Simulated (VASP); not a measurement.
# GdHO2 (P2_1/m) in VASP: single point with PBEsol+U

Aim: the single point of GdHO2 with PBEsol+U.

Program: VASP 6.6.1. These are calculated values, not measurements. Logs are shortened: lines on timing, memory, paths and dates and some standing lists are left out, and cuts for length are marked.

## (1) The structure

The structure is monoclinic, space group P2_1/m (No. 11). The conventional cell has a = 4.345 Å, b = 3.709 Å, c = 6.082 Å, α = 90.00°, β = 108.77°, γ = 90.00°. Around Gd (site symmetry m) lie 7 O at 2.30 to 2.49 Å. H (site symmetry m) is surrounded by 1 O at 0.97 Å. O (site symmetry m) is surrounded by 4 Gd at 2.30 to 2.34 Å. Around O (site symmetry m) lie 1 H at 0.97 Å.

The cell comes from a database or a generator and needn't be the stable form of this composition.

## (2) Single point, PBEsol+U, collinear spin, typed start

INCAR reads:

```
PREC     = Accurate       # precision mode
ENCUT    = 520            # plane-wave cutoff, eV
EDIFF    = 1E-7           # SCF threshold, eV
ISMEAR   = -1             # smearing method
SIGMA    = 0.1            # smearing width, eV
LREAL    = False          # projectors in reciprocal space
LASPH    = True           # aspherical terms in the spheres
NELM     = 150            # most SCF steps
ALGO     = Normal         # electronic algorithm
ISIF     = 2              # what is computed and relaxed
LWAVE    = False          # write WAVECAR
LCHARG   = False          # write CHGCAR
ISPIN    = 2              # spin polarisation
MAGMOM   = 6.9 -6.9 0 0 0 0 0 0 # initial moments
LORBIT   = 11             # projections on sites
LMAXMIX  = 6              # l up to which the mixer works
LDAU     = True           # DFT+U
LDAUTYPE = 2            
LDAUL    = 3 -1 -1        # shell
LDAUU    = 2.4 0 0        # U, eV
LDAUJ    = 0 0 0        
LDAUPRINT= 1            
GGA      = PS             # functional
NBANDS   = 45             # bands
KPAR     = 4
```

KPOINTS reads:

```
regular mesh
0
Gamma
  8 8 6
```

POSCAR reads:

```
GdHO2
1.0
    4.3449790611      0.0000000000      0.0000000000
    0.0000000000      3.7089844200      0.0000000000
   -1.9565960527      0.0000000000      5.7584304452
Gd H O
2 2 4
Direct
    0.3331462000      0.7500000000      0.1904203600
    0.6668538000      0.2500000000      0.8095796400
    0.9823311300      0.7500000000      0.5781295600
    0.0176688700      0.2500000000      0.4218704400
    0.7648348100      0.7500000000      0.0481026900
    0.2351651900      0.2500000000      0.9518973100
    0.7537300500      0.7500000000      0.5616116800
    0.2462699500      0.2500000000      0.4383883200
```

Potentials or basis: VASP PAW PBE potentials, release 64 (Gd, H, O).

On the command line:

```sh
$ cat potpaw_PBE.64/Gd/POTCAR potpaw_PBE.64/H/POTCAR potpaw_PBE.64/O/POTCAR > POTCAR
$ mpirun -np 4 vasp_std > vasp.out
```

OUTCAR:

```text
PREC = Accurate
   ENCUT = 520
   EDIFF = 1E-7
   ISMEAR = -1
   LREAL = False
   LASPH = True
   NELM = 150
   ISIF = 2
   ISPIN = 2
   LORBIT = 11
   GGA = PS

 ion  position               nearest neighbor table
   1  0.333  0.750  0.190-   5 2.30   6 2.31   6 2.31   5 2.34   7 2.40   8 2.49   8 2.49
   2  0.667  0.250  0.810-   6 2.30   5 2.31   5 2.31   6 2.34   8 2.40   7 2.49   7 2.49
   3  0.982  0.750  0.578-   7 0.97
   4  0.018  0.250  0.422-   8 0.97
   5  0.765  0.750  0.048-   1 2.30   2 2.31   2 2.31   1 2.34
   6  0.235  0.250  0.952-   2 2.30   1 2.31   1 2.31   2 2.34
   7  0.754  0.750  0.562-   3 0.97   1 2.40   2 2.49   2 2.49
   8  0.246  0.250  0.438-   4 0.97   2 2.40   1 2.49   1 2.49

  LATTYP: Found a simple monoclinic cell.
 ALAT       =     4.3449790611
 B/A-ratio  =     0.8536253841
 C/A-ratio  =     1.3997210686
 COS(beta)  =    -0.3217155001

  Lattice vectors:

 A1 = (   4.3449790611,   0.0000000000,   0.0000000000)
 A2 = (   0.0000000000,   3.7089844200,   0.0000000000)
 A3 = (  -1.9565960527,   0.0000000000,   5.7584304452)

Analysis of symmetry for initial positions (statically):
=====================================================================
 Subroutine PRICEL returns:
 Original cell was already a primitive cell.

 Routine SETGRP: Setting up the symmetry group for a
 simple monoclinic supercell.

 Subroutine GETGRP returns: Found  4 space group operations
 (whereof  2 operations were pure point group operations)
 out of a pool of  4 trial point group operations.

The static configuration has the point symmetry S_2 .
 The point group associated with its full space group is C_2h.

Analysis of symmetry for dynamics (positions and initial velocities):
=====================================================================
 Subroutine PRICEL returns:
 Original cell was already a primitive cell.

 Routine SETGRP: Setting up the symmetry group for a
 simple monoclinic supercell.

 Subroutine GETGRP returns: Found  4 space group operations
 (whereof  2 operations were pure point group operations)
[... 253 lines left out ...]
  o =  0.9965  v =  0.0000  0.0000  0.0000  0.0000  0.0000  0.0000  0.0000  0.0000  0.0000  0.0000  0.2741  0.3413  0.8099 -0.3906      0.0000  0.0000  0.0000  0.0000  0.0000  0.0000  0.0000  0.0000  0.0000  0.0000  0.0000  0.0000  0.0000  0.0000

 number of electron      61.9999986 magnetization      -0.0000000

 Free energy of the ion-electron system (eV)
  ---------------------------------------------------
  ext. energy  EPLUGINS =         0.00000000
  ---------------------------------------------------
  free energy    TOTEN  =       -72.36438199 eV

  energy without entropy =      -72.36438199  energy(sigma->0) =      -72.36438199

 E-fermi :   3.2400     XC(G=0): -10.8098

 val. band max:        1.2562502592   @ k =   0.0000   0.0000   0.5000
 cond. band min:       5.0094806607   @ k =   0.0000   0.0000   0.0000
 fundamental gap:      3.7532304014
 Fermi energy:         3.2399569186

 spin component 1

 k-point     1 :       0.0000    0.0000    0.0000
  band No.  band energies     occupation
      1     -41.0097      1.00000
      2     -37.9089      1.00000
      3     -19.1250      1.00000
      4     -18.5531      1.00000
      5     -18.3503      1.00000
      6     -17.2515      1.00000
[... 2201 lines left out ...]
     42       8.5848      0.00000
     43       9.0519      0.00000

 [... further k-points ...]

 [bands above 43 left out]

------------------------ aborting loop because EDIFF is reached ----------------------------------------

  FORCE on cell =-STRESS in cart. coord.  units (eV):
  Direction    XX          YY          ZZ          XY          YZ          ZX
  --------------------------------------------------------------------------------------
  -------------------------------------------------------------------------------------
  Total       -0.2441842     -1.4925919     -1.4927621      0.0000000      0.0000000      0.0873662
  in kB       -4.2158121    -25.7694317    -25.7723695      0.0000000      0.0000000      1.5083674
  external PRESSURE =     -18.5858711 kB  Pullay stress =       0.0000000 kB

 VOLUME and BASIS-vectors are now :
 -----------------------------------------------------------------------------
  energy-cutoff  :      520.00
  volume of cell :       92.80
      direct lattice vectors                 reciprocal lattice vectors
     4.344979061  0.000000000  0.000000000     0.230150706  0.000000000  0.078200469
     0.000000000  3.708984420  0.000000000     0.000000000  0.269615584  0.000000000
    -1.956596053  0.000000000  5.758430445     0.000000000  0.000000000  0.173658432

 POSITION                                       TOTAL-FORCE (eV/Angst)
 -----------------------------------------------------------------------------------
      1.07494      2.78174      1.09652         0.006628      0.000000     -0.054621
      1.31345      0.92725      4.66191        -0.006628      0.000000      0.054621
      3.13704      2.78174      3.32912         0.597872      0.000000      0.033194
     -0.74866      0.92725      2.42931        -0.597872      0.000000     -0.033194
      3.22907      2.78174      0.27700        -0.003362      0.000000     -0.060077
     -0.84069      0.92725      5.48143         0.003362      0.000000      0.060077
      2.17609      2.78174      3.23400        -0.679844      0.000000     -0.050063
      0.21229      0.92725      2.52443         0.679844      0.000000      0.050063
 -----------------------------------------------------------------------------------
    total drift:                                0.000000      0.000000     -0.000000

  FREE ENERGIE OF THE ION-ELECTRON SYSTEM (eV)
  ---------------------------------------------------
  free  energy   TOTEN  =       -72.3643819899 eV

  energy  without entropy=      -72.3643819887  energy(sigma->0) =      -72.36438199

 total charge

# of ion       s       p       d       f       tot
--------------------------------------------------
    1        2.025   5.647   0.465   7.016  15.153
    2        2.025   5.647   0.465   7.016  15.153
    3        0.622   0.131   0.000   0.000   0.754
    4        0.622   0.131   0.000   0.000   0.754
    5        1.555   3.459   0.000   0.000   5.014
    6        1.555   3.459   0.000   0.000   5.014
    7        1.553   3.560   0.000   0.000   5.113
    8        1.553   3.560   0.000   0.000   5.113
--------------------------------------------------
tot         11.510  25.595   0.929  14.032  52.066

 magnetization (x)

# of ion       s       p       d       f       tot
--------------------------------------------------
    1       -0.006  -0.077   0.039   6.862   6.818
    2        0.006   0.077  -0.039  -6.862  -6.818
    3       -0.000  -0.000   0.000   0.000  -0.000
    4        0.000   0.000   0.000   0.000   0.000
    5       -0.000   0.001   0.000   0.000   0.001
    6        0.000  -0.001   0.000   0.000  -0.001
    7       -0.000   0.001   0.000   0.000   0.001
    8        0.000  -0.001   0.000   0.000  -0.001
--------------------------------------------------
tot          0.000   0.000   0.000   0.000   0.000
```

stdout:

```text
POSCAR found type information on POSCAR GdH O
 POSCAR found :  3 types and       8 ions
 scaLAPACK will be used
 -----------------------------------------------------------------------------
|                                                                             |
|                                                                             |
|     You enforced a specific xc type in the INCAR file but a different       |
|     I HOPE YOU KNOW WHAT YOU ARE DOING!                                     |
|                                                                             |
 -----------------------------------------------------------------------------

 LDA part: xc-table for (Slater+PW92), standard interpolation
 POSCAR, INCAR and KPOINTS ok, starting setup
 FFT: planning ... GRIDC
 FFT: planning ... GRID_SOFT
 FFT: planning ... GRID
 WAVECAR not read
 entering main loop
```

Run time: 12 min. Hardware: 4 MPI ranks of Intel Xeon Platinum 8488C (Sapphire Rapids), shared host; peak memory 0.85 GiB.

Results:

```yaml
Free_energy: -72.3644 eV
Pressure: -1.9 GPa
Largest_force: 0.682 eV/Å
Band_gap_on_the_k_mesh: 3.75 eV, indirect (least direct gap 3.84 eV)
Net_moment: 0.00 μB per cell
Site_moments: Gd +6.82, -6.82; H -0.00, +0.00; O +0.00, -0.00 μB
Valence_electrons_inside_the_program's_atomic_spheres: Gd 15.15; H 0.75; O 5.01, 5.11
```

Forces on the atoms (eV/Å):
```
Gd   0.007  0.000 -0.055
Gd  -0.007  0.000  0.055
H    0.598  0.000  0.033
H   -0.598  0.000 -0.033
O   -0.003  0.000 -0.060
O    0.003  0.000  0.060
O   -0.680  0.000 -0.050
O    0.680  0.000  0.050
```

Levels at points of the mesh, in eV from the valence-band top:
Spin up:
| k point | band 27 | band 28 | band 29 | band 30 | band 31 | band 32 | band 33 | band 34 | band 35 | band 36 |
| --- | --- | --- | --- | --- | --- | --- | --- | --- | --- | --- |
| (0.00, 0.00, 0.00) | -1.35 | -1.04 | -0.69 | -0.46 | -0.08 | 3.75 | 4.42 | 4.67 | 4.69 | 4.76 |
| (0.50, 0.00, 0.00) | -1.49 | -1.48 | -0.90 | -0.71 | -0.43 | 4.41 | 4.69 | 4.70 | 4.73 | 4.75 |
| (0.00, 0.50, 0.00) | -1.53 | -1.32 | -1.19 | -0.61 | -0.48 | 4.41 | 4.51 | 4.66 | 4.70 | 4.71 |
| (0.50, 0.50, 0.00) | -1.24 | -0.96 | -0.80 | -0.65 | -0.53 | 4.58 | 4.60 | 4.63 | 4.72 | 4.73 |
| (0.00, 0.00, 0.50) | -1.75 | -1.39 | -1.02 | -0.39 | 0.00 | 4.41 | 4.61 | 4.64 | 4.70 | 4.79 |
| (0.50, 0.00, 0.50) | -1.67 | -1.39 | -1.21 | -0.95 | -0.89 | 4.42 | 4.70 | 4.74 | 4.74 | 4.77 |
| (0.00, 0.50, 0.50) | -1.73 | -1.13 | -1.04 | -0.61 | -0.43 | 4.37 | 4.58 | 4.65 | 4.71 | 4.72 |
| (0.50, 0.50, 0.50) | -1.61 | -1.10 | -0.86 | -0.81 | -0.57 | 4.49 | 4.60 | 4.65 | 4.73 | 4.73 |
Spin down:
| k point | band 28 | band 29 | band 30 | band 31 | band 32 | band 33 | band 34 | band 35 |
| --- | --- | --- | --- | --- | --- | --- | --- | --- |
| (0.00, 0.00, 0.00) | -1.04 | -0.69 | -0.46 | -0.08 | 3.75 | 4.42 | 4.67 | 4.69 |
| (0.50, 0.00, 0.00) | -1.48 | -0.90 | -0.71 | -0.43 | 4.41 | 4.69 | 4.70 | 4.73 |
| (0.00, 0.50, 0.00) | -1.32 | -1.19 | -0.61 | -0.48 | 4.41 | 4.51 | 4.66 | 4.70 |
| (0.50, 0.50, 0.00) | -0.96 | -0.80 | -0.65 | -0.53 | 4.58 | 4.60 | 4.63 | 4.72 |
| (0.00, 0.00, 0.50) | -1.39 | -1.02 | -0.39 | 0.00 | 4.41 | 4.61 | 4.64 | 4.70 |
| (0.50, 0.00, 0.50) | -1.39 | -1.21 | -0.95 | -0.89 | 4.42 | 4.70 | 4.74 | 4.74 |
| (0.00, 0.50, 0.50) | -1.13 | -1.04 | -0.61 | -0.43 | 4.37 | 4.58 | 4.65 | 4.71 |
| (0.50, 0.50, 0.50) | -1.10 | -0.86 | -0.81 | -0.57 | 4.49 | 4.60 | 4.65 | 4.73 |

Eigenvalues of the final occupation matrices:
| site | spin | trace | eigenvalues |
| --- | --- | --- | --- |
| site 1 f | 1 | 6.95 | 0.99 0.99 0.99 0.99 0.99 0.99 1.00 |
| site 1 f | 2 | 0.08 | 0.01 0.01 0.01 0.01 0.01 0.01 0.02 |
| site 2 f | 1 | 0.08 | 0.01 0.01 0.01 0.01 0.01 0.01 0.02 |
| site 2 f | 2 | 6.95 | 0.99 0.99 0.99 0.99 0.99 0.99 1.00 |

Caveat: the PAW data sets were made with another functional, which shifts forces and pressure a little; spin-orbit coupling is left out, which moves the levels of the heavy elements.
